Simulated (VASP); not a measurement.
# CaNi2 (Fd-3m) in VASP: notebook, part 2 of 3

VASP 6.6.1. The steps go on from the part before.

**4. Single point, PBEsol**

This run uses another cell than the first one, of 14.70 Å³/atom, 1.064 times its volume.

INCAR reads:

```
  PREC = Accurate
  ENCUT = 520
  EDIFF = 1E-6
  ISMEAR = 0
  SIGMA = 0.1
  LREAL = F
  LASPH = T
  NELM = 60
  ALGO = Fast
  ISIF = 2
  LWAVE = F
  LCHARG = F
  GGA = PS
  NBANDS = 39
```

KPOINTS reads:

```
Automatic mesh
0
Gamma
  10 10 10
```

POSCAR reads:

```
CaNi2
1.0
    0.0000000000      3.5329444584      3.5329444584
    3.5329444584      0.0000000000      3.5329444584
    3.5329444584      3.5329444584      0.0000000000
Ca Ni
2 4
Direct
    0.0000000000      0.0000000000      0.0000000000
    0.2500000000      0.2500000000      0.2500000000
    0.6250000000      0.6250000000      0.6250000000
    0.1250000000      0.6250000000      0.6250000000
    0.6250000000      0.1250000000      0.6250000000
    0.6250000000      0.6250000000      0.1250000000
```

Potentials or basis: VASP PAW PBE potentials, release 64 (Ca_sv, Ni).

Run with:

```sh
$ cat potpaw_PBE.64/Ca_sv/POTCAR potpaw_PBE.64/Ni/POTCAR > POTCAR
$ mpirun -np 1 vasp_std > vasp.out
```

OUTCAR:

```text
PREC = Accurate
   ENCUT = 520
   EDIFF = 1E-6
   ISMEAR = 0
   LREAL = F
   LASPH = T
   NELM = 60
   ISIF = 2
   GGA = PS

 ion  position               nearest neighbor table
   1  0.000  0.000  0.000-   3 2.93   5 2.93   6 2.93   3 2.93   4 2.93   6 2.93   3 2.93   4 2.93
                             5 2.93   4 2.93   5 2.93   6 2.93   2 3.06   2 3.06   2 3.06   2 3.06
   2  0.250  0.250  0.250-   4 2.93   5 2.93   6 2.93   3 2.93   4 2.93   5 2.93   3 2.93   4 2.93
                             6 2.93   3 2.93   5 2.93   6 2.93   1 3.06   1 3.06   1 3.06   1 3.06
   3  0.625  0.625  0.625-   4 2.50   5 2.50   6 2.50   6 2.50   5 2.50   4 2.50   1 2.93   2 2.93
                             1 2.93   2 2.93   1 2.93   2 2.93
   4  0.125  0.625  0.625-   3 2.50   6 2.50   5 2.50   3 2.50   5 2.50   6 2.50   2 2.93   1 2.93
                             1 2.93   2 2.93   2 2.93   1 2.93
   5  0.625  0.125  0.625-   3 2.50   6 2.50   3 2.50   4 2.50   6 2.50   4 2.50   2 2.93   1 2.93
                             2 2.93   2 2.93   1 2.93   1 2.93
   6  0.625  0.625  0.125-   3 2.50   3 2.50   4 2.50   5 2.50   5 2.50   4 2.50   1 2.93   2 2.93
                             1 2.93   2 2.93   1 2.93   2 2.93

  LATTYP: Found a face centered cubic cell.
 ALAT       =     7.0658889168

  Lattice vectors:

 A1 = (   0.0000000000,   3.5329444584,   3.5329444584)
 A2 = (   3.5329444584,   0.0000000000,   3.5329444584)
 A3 = (   3.5329444584,   3.5329444584,   0.0000000000)

Analysis of symmetry for initial positions (statically):
=====================================================================
 Subroutine PRICEL returns:
 Original cell was already a primitive cell.

 Routine SETGRP: Setting up the symmetry group for a
 face centered cubic supercell.

 Subroutine GETGRP returns: Found 48 space group operations
 (whereof 24 operations were pure point group operations)
 out of a pool of 48 trial point group operations.

The static configuration has the point symmetry T_d .
 The point group associated with its full space group is O_h .

Analysis of symmetry for dynamics (positions and initial velocities):
=====================================================================
 Subroutine PRICEL returns:
 Original cell was already a primitive cell.

 Routine SETGRP: Setting up the symmetry group for a
 face centered cubic supercell.

 Subroutine GETGRP returns: Found 48 space group operations
 (whereof 24 operations were pure point group operations)
 out of a pool of 48 trial point group operations.

The dynamic configuration has the point symmetry T_d .
 The point group associated with its full space group is O_h .

 Subroutine INISYM returns: Found 48 space group operations
 (whereof 24 operations are pure point group operations),
 and found     1 'primitive' translations

----------------------------------------------------------------------------------------

                                     Primitive cell

  volume of cell :      88.1943

  direct lattice vectors                    reciprocal lattice vectors
     0.000000000  3.532944458  3.532944458    -0.141525010  0.141525010  0.141525010
     3.532944458  0.000000000  3.532944458     0.141525010 -0.141525010  0.141525010
     3.532944458  3.532944458  0.000000000     0.141525010  0.141525010 -0.141525010

  length of vectors
     4.996337968  4.996337968  4.996337968     0.245128508  0.245128508  0.245128508

  position of ions in fractional coordinates (direct lattice)
     0.000000000  0.000000000  0.000000000
     0.250000000  0.250000000  0.250000000
     0.625000000  0.625000000  0.625000000
     0.125000000  0.625000000  0.625000000
[... 45 lines left out ...]
  0.500000  0.000000  0.000000      4.000000
[... 16 lines left out ...]
  0.300000  0.300000  0.000000      6.000000
  0.400000  0.300000  0.000000     24.000000
 [... further k-points ...]
   k-points           NKPTS =     47   k-points in BZ     NKDIM =     47   number of bands    NBANDS=     39
   number of dos      NEDOS =    301   number of ions     NIONS =      6
   total plane-waves  NPLWV =  64000
   dimension x,y,z NGX =    40 NGY =   40 NGZ =   40
   dimension x,y,z NGXF=    80 NGYF=   80 NGZF=   80
   ions per type =               2   4
   NGX,Y,Z   is equivalent  to a cutoff of  13.31, 13.31, 13.31 a.u.
   NGXF,Y,Z  is equivalent  to a cutoff of  26.62, 26.62, 26.62 a.u.
 SYSTEM =  unknown system
   PREC   = accura    normal or accurate (medium, high low for compatibility)
   ISTART =      0    job   : 0-new  1-cont  2-samecut
   ICHARG =      2    charge: 1-file 2-atom 10-const
   ISPIN  =      1    spin polarized calculation?
   LNONCOLLINEAR =      F non collinear calculations
   LSORBIT =      F    spin-orbit coupling
   LASPH  =      T    aspherical Exc in radial PAW
   ENCUT  =  520.0 eV  38.22 Ry    6.18 a.u.   9.29  9.29  9.29*2*pi/ulx,y,z
   NELM   =     60;   NELMIN=  2; NELMDL= -5     # of ELM steps
   EDIFF  = 0.1E-05   stopping-criterion for ELM
   LREAL  =      F    real-space projection
   EDIFFG = 0.1E-04   stopping-criterion for IOM
   NSW    =      0    number of steps for IOM
   IBRION =     -1    ionic relax: 0-MD 1-quasi-New 2-CG
   NFREE  =      0    steps in history (QN), initial steepest desc. (CG)
   ISIF   =      2    stress and relaxation
   ISYM   =      2    0-nonsym 1-usesym 2-fastsym
   POTIM  = 0.5000    time-step for ionic-motion
   TEBEG  =    0.0;   TEEND  =   0.0 temperature during run
   PSTRESS=    0.0 pullay stress
   NELECT =      60.0000    total number of electrons
   NUPDOWN=      -1.0000    fix difference up-down
   EMIN   =  10.00;   EMAX   =-10.00  energy-range for DOS
   EFERMI =   0.00;   METHOD = LEGACY
   ISMEAR =     0;   SIGMA  =   0.10  broadening in eV -4-tet -1-fermi 0-gaus
   EFERMI_NEDOS =   21; number of points for ismear=-14 and -15
   IALGO  =     68    algorithm
   IMIX   =      4    mixing-type and parameters
     AMIX     =   0.40;   BMIX     =  1.00
     AMIX_MAG =   1.60;   BMIX_MAG =  1.00
  volume/ion in A,a.u.               =      14.70        99.19
  Fermi-wavevector in a.u.,A,eV,Ry     =   1.439832  2.720888 28.206452  2.073116
  Thomas-Fermi vector in A             =   2.558644
   LORBIT       =      0    0 simple, 1 ext, 2 COOP (PROOUT), +10 PAW based schemes
   GGA     = PS    functional components
   LHFCALC =     F    Hartree Fock is set to
   AEXX    =    0.0000 exact exchange contribution
   IVDW    =     0    specifies the selected vdW correction
   LEPSILON=     F    determine dielectric tensor
   LRPA    =     F    only Hartree local field effects (RPA)
 non-spin polarized calculation
 RMM-DIIS sequential band-by-band and
 Gauss-broadening in eV      SIGMA  =   0.10
  energy-cutoff  :      520.00
  volume of cell :       88.19
 maximum number of plane-waves:      2421
 NGX is ok and might be reduce to    40
   NGX = 19   NGY = 19   NGZ = 19

 number of electron      60.0000038 magnetization

 Free energy of the ion-electron system (eV)
  ---------------------------------------------------
  ext. energy  EPLUGINS =         0.00000000
  ---------------------------------------------------
  free energy    TOTEN  =       -29.90543410 eV

  energy without entropy =      -29.87516913  energy(sigma->0) =      -29.89030161

 E-fermi :   6.6903     XC(G=0): -11.7966

 val. band max:        6.6590505269   @ k =  -0.3000   0.4000   0.1000
 cond. band min:       6.6905278992   @ k =   0.3000   0.1000   0.0000
 fundamental gap:      0.0314773723
 Fermi energy:         6.6902687024

 k-point     1 :       0.0000    0.0000    0.0000
  band No.  band energies     occupation
      1     -33.3024      2.00000
      2     -33.1080      2.00000
      3     -14.6161      2.00000
      4     -14.6161      2.00000
      5     -14.6161      2.00000
      6     -14.2383      2.00000
[... 997 lines left out ...]
     38      11.2643      0.00000
     39      11.5575      0.00000

 [... further k-points ...]
[... 5 lines left out ...]
  --------------------------------------------------------------------------------------
  -------------------------------------------------------------------------------------
  Total        0.1799152      0.1799152      0.1799152      0.0000000      0.0000000      0.0000000
  in kB        3.2684220      3.2684220      3.2684220      0.0000000      0.0000000      0.0000000
  external PRESSURE =       3.2684220 kB  Pullay stress =       0.0000000 kB

 VOLUME and BASIS-vectors are now :
 -----------------------------------------------------------------------------
  energy-cutoff  :      520.00
  volume of cell :       88.19
      direct lattice vectors                 reciprocal lattice vectors
     0.000000000  3.532944458  3.532944458    -0.141525010  0.141525010  0.141525010
     3.532944458  0.000000000  3.532944458     0.141525010 -0.141525010  0.141525010
     3.532944458  3.532944458  0.000000000     0.141525010  0.141525010 -0.141525010

 POSITION                                       TOTAL-FORCE (eV/Angst)
 -----------------------------------------------------------------------------------
      0.00000      0.00000      0.00000         0.000000     -0.000000      0.000000
      1.76647      1.76647      1.76647        -0.000000     -0.000000     -0.000000
      4.41618      4.41618      4.41618        -0.000000      0.000000      0.000000
      4.41618      2.64971      2.64971        -0.000000      0.000000      0.000000
      2.64971      4.41618      2.64971        -0.000000      0.000000      0.000000
      2.64971      2.64971      4.41618        -0.000000      0.000000      0.000000
 -----------------------------------------------------------------------------------
    total drift:                                0.000000      0.000000      0.000000

  FREE ENERGIE OF THE ION-ELECTRON SYSTEM (eV)
  ---------------------------------------------------
  free  energy   TOTEN  =       -29.9054341029 eV

  energy  without entropy=      -29.8751691255  energy(sigma->0) =      -29.89030161
```

OSZICAR:

```text
N       E                     dE             d eps       ncg     rms          rms(c)
DAV:   1     0.538972864794E+03    0.53897E+03   -0.27602E+04  3666   0.193E+03
DAV:   2     0.705516001728E+01   -0.53192E+03   -0.51605E+03  3666   0.444E+02
[... 14 lines left out ...]
RMM:  17    -0.299054252129E+02   -0.35317E-04   -0.32086E-04  6987   0.558E-02    0.494E-02
RMM:  18    -0.299054453829E+02   -0.20170E-04   -0.13986E-04  6558   0.360E-02    0.581E-02
RMM:  19    -0.299054499779E+02   -0.45951E-05   -0.62998E-05  5632   0.241E-02    0.587E-02
RMM:  20    -0.299054380190E+02    0.11959E-04   -0.29794E-05  6010   0.238E-02    0.406E-02
RMM:  21    -0.299054349912E+02    0.30278E-05   -0.17607E-05  5346   0.175E-02    0.301E-02
RMM:  22    -0.299054334067E+02    0.15844E-05   -0.12392E-05  5347   0.168E-02    0.153E-02
RMM:  23    -0.299054341029E+02   -0.69618E-06   -0.84773E-06  4728   0.139E-02
   1 F= -.29905434E+02 E0= -.29890302E+02  d E =-.302650E-01
```

stdout:

```text
POSCAR found type information on POSCAR CaNi
 POSCAR found :  2 types and       6 ions
 scaLAPACK will be used
 -----------------------------------------------------------------------------
|                                                                             |
|                                                                             |
|     You enforced a specific xc type in the INCAR file but a different       |
|     I HOPE YOU KNOW WHAT YOU ARE DOING!                                     |
|                                                                             |
 -----------------------------------------------------------------------------

 LDA part: xc-table for (Slater+PW92), standard interpolation
 POSCAR, INCAR and KPOINTS ok, starting setup
 FFT: planning ... GRIDC
 FFT: planning ... GRID_SOFT
 FFT: planning ... GRID
 WAVECAR not read
 entering main loop
WARNING in EDDRMM: call to ZHEGV failed, returncode =   6  3     35
WARNING in EDDRMM: call to ZHEGV failed, returncode =   6  3     15
WARNING in EDDRMM: call to ZHEGV failed, returncode =   6  3     29
WARNING in EDDRMM: call to ZHEGV failed, returncode =   6  3     25
```

Run time: 5.9 min. Hardware: 1 thread of Intel Xeon Platinum 8488C (Sapphire Rapids), shared host; peak memory 0.33 GiB.

What came out:

- Free energy: -29.9054 eV
- Pressure: 0.3 GPa
- Band gap on the k mesh: zero (band 30 reaches 7.13 eV, above the bottom of band 31 at 6.55 eV)

Levels at points of the mesh, in eV from the Fermi level:
| k point | band 27 | band 28 | band 29 | band 30 | band 31 | band 32 | band 33 | band 34 |
| --- | --- | --- | --- | --- | --- | --- | --- | --- |
| (0.00, 0.00, 0.00) | 0.13 | 0.13 | 0.13 | 0.44 | 0.44 | 0.61 | 0.61 | 0.61 |
| (0.50, 0.00, 0.00) | -0.82 | -0.65 | -0.65 | 0.13 | 1.16 | 1.70 | 1.70 | 1.81 |
| (0.50, 0.50, 0.00) | -0.75 | -0.75 | -0.71 | -0.71 | 0.68 | 0.68 | 1.64 | 1.64 |

Caveat: the PAW data sets were made with another functional, which shifts forces and pressure a little. Spin polarisation is off, so any magnetic state and its effect on volume and gap are missing.

(Part 2 of 3 ends here.)
